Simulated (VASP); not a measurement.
# TiZn (Pm-3m) in VASP: single point with PBEsol

Aim: the single point of TiZn with PBEsol.

Program: VASP 6.6.1. These are calculated values, not measurements. Logs are shortened: lines on timing, memory, paths and dates and some standing lists are left out, and cuts for length are marked.

## 1. The cell of the first run

It takes space group Pm-3m (No. 221, cubic). Conventional cell: a = 3.124 Å, b = 3.124 Å, c = 3.124 Å, α = 90.00°, β = 90.00°, γ = 90.00°. Within 3.6 Å of Ti (site symmetry m-3m) lie 8 Zn at 2.71 Å and 6 Ti at 3.12 Å. Within 3.6 Å of Zn (site symmetry m-3m) lie 8 Ti at 2.71 Å and 6 Zn at 3.12 Å.

## 2. Single point, PBEsol

INCAR

```
  PREC = Accurate
  ENCUT = 520
  EDIFF = 1E-6
  ISMEAR = 0
  SIGMA = 0.15
  LREAL = F
  LASPH = T
  NELM = 80
  ALGO = Fast
  ISIF = 2
  LWAVE = F
  LCHARG = F
  GGA = PS
  NBANDS = 19
```

KPOINTS

```
Automatic mesh
0
Gamma
  16 16 16
```

POSCAR

```
TiZn
1.0
    3.1237475700      0.0000000000      0.0000000000
    0.0000000000      3.1237475700      0.0000000000
    0.0000000000      0.0000000000      3.1237475700
Ti Zn
1 1
Direct
    0.5000000000      0.5000000000      0.5000000000
    0.0000000000      0.0000000000      0.0000000000
```

Potentials or basis: VASP PAW PBE potentials, release 64 (Ti_sv, Zn).

On the command line:

```console
$ cat potpaw_PBE.64/Ti_sv/POTCAR potpaw_PBE.64/Zn/POTCAR > POTCAR
$ mpirun -np 1 vasp_std > vasp.out
```

OUTCAR:

```text
PREC = Accurate
   ENCUT = 520
   EDIFF = 1E-6
   ISMEAR = 0
   LREAL = F
   LASPH = T
   NELM = 80
   ISIF = 2
   GGA = PS

 ion  position               nearest neighbor table
   1  0.500  0.500  0.500-   2 2.71   2 2.71   2 2.71   2 2.71   2 2.71   2 2.71   2 2.71   2 2.71

   2  0.000  0.000  0.000-   1 2.71   1 2.71   1 2.71   1 2.71   1 2.71   1 2.71   1 2.71   1 2.71

  LATTYP: Found a simple cubic cell.
 ALAT       =     3.1237475700

  Lattice vectors:

 A1 = (   3.1237475700,   0.0000000000,   0.0000000000)
 A2 = (   0.0000000000,   3.1237475700,   0.0000000000)
 A3 = (   0.0000000000,   0.0000000000,   3.1237475700)

Analysis of symmetry for initial positions (statically):
=====================================================================
 Subroutine PRICEL returns:
 Original cell was already a primitive cell.

 Routine SETGRP: Setting up the symmetry group for a
 simple cubic supercell.

 Subroutine GETGRP returns: Found 48 space group operations
 (whereof 48 operations were pure point group operations)
 out of a pool of 48 trial point group operations.

The static configuration has the point symmetry O_h .

Analysis of symmetry for dynamics (positions and initial velocities):
=====================================================================
 Subroutine PRICEL returns:
 Original cell was already a primitive cell.

 Routine SETGRP: Setting up the symmetry group for a
 simple cubic supercell.

 Subroutine GETGRP returns: Found 48 space group operations
 (whereof 48 operations were pure point group operations)
 out of a pool of 48 trial point group operations.

The dynamic configuration has the point symmetry O_h .

 Subroutine INISYM returns: Found 48 space group operations
 (whereof 48 operations are pure point group operations),
 and found     1 'primitive' translations

----------------------------------------------------------------------------------------

                                     Primitive cell

  volume of cell :      30.4809

  direct lattice vectors                    reciprocal lattice vectors
     3.123747570  0.000000000  0.000000000     0.320128300  0.000000000  0.000000000
     0.000000000  3.123747570  0.000000000     0.000000000  0.320128300  0.000000000
     0.000000000  0.000000000  3.123747570     0.000000000  0.000000000  0.320128300

  length of vectors
     3.123747570  3.123747570  3.123747570     0.320128300  0.320128300  0.320128300

  position of ions in fractional coordinates (direct lattice)
     0.500000000  0.500000000  0.500000000
     0.000000000  0.000000000  0.000000000

  ion indices of the primitive-cell ions
   primitive index   ion index
                 1           1
                 2           2

----------------------------------------------------------------------------------------

 KPOINTS: Automatic mesh

Automatic generation of k-mesh.
 Grid dimensions read from file:
 generate k-points for:   16   16   16

 Generating k-lattice:

  Cartesian coordinates                     Fractional coordinates (reciprocal lattice)
     0.020008019  0.000000000  0.000000000     0.062500000  0.000000000  0.000000000
     0.000000000  0.020008019  0.000000000     0.000000000  0.062500000  0.000000000
     0.000000000  0.000000000  0.020008019     0.000000000  0.000000000  0.062500000

  Length of vectors
     0.020008019  0.020008019  0.020008019

  Shift w.r.t. Gamma in fractional coordinates (k-lattice)
     0.000000000  0.000000000  0.000000000

 Subroutine IBZKPT returns following result:
 ===========================================

 Found    165 irreducible k-points:

 Following reciprocal coordinates:
            Coordinates               Weight
  0.000000  0.000000  0.000000      1.000000
  0.062500  0.000000  0.000000      6.000000
  0.125000  0.000000  0.000000      6.000000
  0.187500  0.000000  0.000000      6.000000
  0.250000  0.000000  0.000000      6.000000
  0.312500  0.000000  0.000000      6.000000
[... 16 lines left out ...]
  0.437500  0.125000  0.000000     24.000000
  0.500000  0.125000  0.000000     12.000000
 [... further k-points ...]
   k-points           NKPTS =    165   k-points in BZ     NKDIM =    165   number of bands    NBANDS=     19
   number of dos      NEDOS =    301   number of ions     NIONS =      2
   total plane-waves  NPLWV =  13824
   dimension x,y,z NGX =    24 NGY =   24 NGZ =   24
   dimension x,y,z NGXF=    48 NGYF=   48 NGZF=   48
   ions per type =               1   1
   NGX,Y,Z   is equivalent  to a cutoff of  12.77, 12.77, 12.77 a.u.
   NGXF,Y,Z  is equivalent  to a cutoff of  25.55, 25.55, 25.55 a.u.
 SYSTEM =  unknown system
   PREC   = accura    normal or accurate (medium, high low for compatibility)
   ISTART =      0    job   : 0-new  1-cont  2-samecut
   ICHARG =      2    charge: 1-file 2-atom 10-const
   ISPIN  =      1    spin polarized calculation?
   LNONCOLLINEAR =      F non collinear calculations
   LSORBIT =      F    spin-orbit coupling
   LASPH  =      T    aspherical Exc in radial PAW
   ENCUT  =  520.0 eV  38.22 Ry    6.18 a.u.   5.81  5.81  5.81*2*pi/ulx,y,z
   NELM   =     80;   NELMIN=  2; NELMDL= -5     # of ELM steps
   EDIFF  = 0.1E-05   stopping-criterion for ELM
   LREAL  =      F    real-space projection
   EDIFFG = 0.1E-04   stopping-criterion for IOM
   NSW    =      0    number of steps for IOM
   IBRION =     -1    ionic relax: 0-MD 1-quasi-New 2-CG
   NFREE  =      0    steps in history (QN), initial steepest desc. (CG)
   ISIF   =      2    stress and relaxation
   ISYM   =      2    0-nonsym 1-usesym 2-fastsym
   POTIM  = 0.5000    time-step for ionic-motion
   TEBEG  =    0.0;   TEEND  =   0.0 temperature during run
   PSTRESS=    0.0 pullay stress
   NELECT =      24.0000    total number of electrons
   NUPDOWN=      -1.0000    fix difference up-down
   EMIN   =  10.00;   EMAX   =-10.00  energy-range for DOS
   EFERMI =   0.00;   METHOD = LEGACY
   ISMEAR =     0;   SIGMA  =   0.15  broadening in eV -4-tet -1-fermi 0-gaus
   EFERMI_NEDOS =   21; number of points for ismear=-14 and -15
   IALGO  =     68    algorithm
   IMIX   =      4    mixing-type and parameters
     AMIX     =   0.40;   BMIX     =  1.00
     AMIX_MAG =   1.60;   BMIX_MAG =  1.00
  volume/ion in A,a.u.               =      15.24       102.85
  Fermi-wavevector in a.u.,A,eV,Ry     =   1.511713  2.856723 31.093065  2.285276
  Thomas-Fermi vector in A             =   2.621734
   LORBIT       =      0    0 simple, 1 ext, 2 COOP (PROOUT), +10 PAW based schemes
   GGA     = PS    functional components
   LHFCALC =     F    Hartree Fock is set to
   AEXX    =    0.0000 exact exchange contribution
   IVDW    =     0    specifies the selected vdW correction
   LEPSILON=     F    determine dielectric tensor
   LRPA    =     F    only Hartree local field effects (RPA)
 non-spin polarized calculation
 RMM-DIIS sequential band-by-band and
 Gauss-broadening in eV      SIGMA  =   0.15
  energy-cutoff  :      520.00
  volume of cell :       30.48
 maximum number of plane-waves:       840
 NGX is ok and might be reduce to    24
   NGX = 11   NGY = 11   NGZ = 11

 number of electron      23.9999966 magnetization

 Free energy of the ion-electron system (eV)
  ---------------------------------------------------
  ext. energy  EPLUGINS =         0.00000000
  ---------------------------------------------------
  free energy    TOTEN  =       -10.34571028 eV

  energy without entropy =      -10.33856974  energy(sigma->0) =      -10.34214001

 E-fermi :   6.1157     XC(G=0): -12.0205

 val. band max:        6.0751671048   @ k =   0.5000   0.2500   0.0625
 cond. band min:       6.1214577769   @ k =   0.5000   0.4375   0.0000
 fundamental gap:      0.0462906721
 Fermi energy:         6.1156796432

 k-point     1 :       0.0000    0.0000    0.0000
  band No.  band energies     occupation
      1     -50.6198      2.00000
      2     -26.8821      2.00000
      3     -26.8821      2.00000
      4     -26.8821      2.00000
      5      -2.4233      2.00000
      6      -1.2866      2.00000
[... 11 lines left out ...]
     18      12.4804      0.00000
     19      18.6993      0.00000

 k-point     2 :       0.0625    0.0000    0.0000
  band No.  band energies     occupation
      1     -50.6191      2.00000
      2     -26.8898      2.00000
      3     -26.8815      2.00000
      4     -26.8815      2.00000
      5      -2.3564      2.00000
      6      -1.2805      2.00000
[... 11 lines left out ...]
     18      12.6425      0.00000
     19      18.6570      0.00000

 k-point     3 :       0.1250    0.0000    0.0000
  band No.  band energies     occupation
      1     -50.6171      2.00000
      2     -26.9115      2.00000
      3     -26.8797      2.00000
      4     -26.8797      2.00000
      5      -2.1587      2.00000
      6      -1.2630      2.00000
[... 11 lines left out ...]
     18      13.0876      0.00000
     19      18.5070      0.00000

 k-point     4 :       0.1875    0.0000    0.0000
  band No.  band energies     occupation
      1     -50.6142      2.00000
      2     -26.9438      2.00000
      3     -26.8771      2.00000
      4     -26.8771      2.00000
      5      -1.8458      2.00000
      6      -1.2368      2.00000
[... 11 lines left out ...]
     18      13.7363      0.00000
     19      18.2839      0.00000

 k-point     5 :       0.2500    0.0000    0.0000
  band No.  band energies     occupation
      1     -50.6106      2.00000
      2     -26.9818      2.00000
      3     -26.8740      2.00000
      4     -26.8740      2.00000
      5      -1.4811      2.00000
      6      -1.2057      2.00000
[... 11 lines left out ...]
     18      14.5257      0.00000
     19      18.0090      0.00000
[... 334 lines left out ...]
      2     -27.0159      2.00000
      3     -26.8989      2.00000
      4     -26.8683      2.00000
      5      -1.2028      2.00000
      6      -1.1130      2.00000
[... 11 lines left out ...]
     18      15.6995      0.00000
     19      18.0781      0.00000

 k-point    22 :       0.3750    0.1250    0.0000
  band No.  band energies     occupation
      1     -50.6016      2.00000
      2     -27.0475      2.00000
      3     -26.8959      2.00000
      4     -26.8656      2.00000
      5      -1.1537      2.00000
      6      -1.0652      2.00000
[... 11 lines left out ...]
     18      16.5728      0.00000
     19      17.8167      0.00000

 k-point    23 :       0.4375    0.1250    0.0000
  band No.  band energies     occupation
      1     -50.5996      2.00000
      2     -27.0685      2.00000
      3     -26.8940      2.00000
      4     -26.8638      2.00000
      5      -1.1311      2.00000
      6      -1.0277      2.00000
[... 11 lines left out ...]
     18      17.4322      0.00000
     19      17.5443      0.00000

 k-point    24 :       0.5000    0.1250    0.0000
  band No.  band energies     occupation
      1     -50.5989      2.00000
      2     -27.0758      2.00000
      3     -26.8933      2.00000
      4     -26.8632      2.00000
      5      -1.1240      2.00000
      6      -1.0089      2.00000
[... 11 lines left out ...]
     18      17.3403      0.00000
     19      18.2179      0.00000

 [... further k-points ...]

------------------------ aborting loop because EDIFF is reached ----------------------------------------

  FORCE on cell =-STRESS in cart. coord.  units (eV):
  Direction    XX          YY          ZZ          XY          YZ          ZX
  --------------------------------------------------------------------------------------
  -------------------------------------------------------------------------------------
  Total       -0.4787667     -0.4787667     -0.4787667     -0.0000000      0.0000000     -0.0000000
  in kB      -25.1655673    -25.1655673    -25.1655673     -0.0000000      0.0000000     -0.0000000
  external PRESSURE =     -25.1655673 kB  Pullay stress =       0.0000000 kB

 VOLUME and BASIS-vectors are now :
 -----------------------------------------------------------------------------
  energy-cutoff  :      520.00
  volume of cell :       30.48
      direct lattice vectors                 reciprocal lattice vectors
     3.123747570  0.000000000  0.000000000     0.320128300  0.000000000  0.000000000
     0.000000000  3.123747570  0.000000000     0.000000000  0.320128300  0.000000000
     0.000000000  0.000000000  3.123747570     0.000000000  0.000000000  0.320128300

 POSITION                                       TOTAL-FORCE (eV/Angst)
 -----------------------------------------------------------------------------------
      1.56187      1.56187      1.56187         0.000000      0.000000      0.000000
      0.00000      0.00000      0.00000         0.000000      0.000000      0.000000
 -----------------------------------------------------------------------------------
    total drift:                                0.000000      0.000000     -0.000000

  FREE ENERGIE OF THE ION-ELECTRON SYSTEM (eV)
  ---------------------------------------------------
  free  energy   TOTEN  =       -10.3457102757 eV

  energy  without entropy=      -10.3385697370  energy(sigma->0) =      -10.34214001
```

It took 46 s on 1 thread of Intel Xeon 8481C, shared host; peak memory 0.22 GiB.

Results:

| Property | Result |
| --- | --- |
| Free energy | -10.3457 eV |
| Pressure | -2.5 GPa |
| Band gap on the k mesh | zero (bands 12 and 13 overlap by 0.29 eV) |

Levels at points of the mesh, in eV from the Fermi level:
```tsv
k point	band 8	band 9	band 10	band 11	band 12	band 13	band 14	band 15	band 16	band 17
(0.00, 0.00, 0.00)	-6.92	-6.92	-6.92	-0.56	-0.56	2.18	2.18	2.18	6.36	6.36
(0.50, 0.00, 0.00)	-7.02	-6.87	-4.54	-4.25	-0.42	0.55	0.55	2.16	3.32	11.14
(0.50, 0.50, 0.00)	-7.12	-6.66	-3.76	-0.72	-0.72	-0.23	1.45	1.45	2.89	5.50
(0.50, 0.50, 0.50)	-6.66	-6.66	-2.32	-2.32	-2.32	2.04	2.95	2.95	5.67	5.67
```

Caveat: the PAW data sets were made with another functional, which shifts forces and pressure a little.

The gap in the log of VASP goes by the Fermi energy; the results here count the filled bands.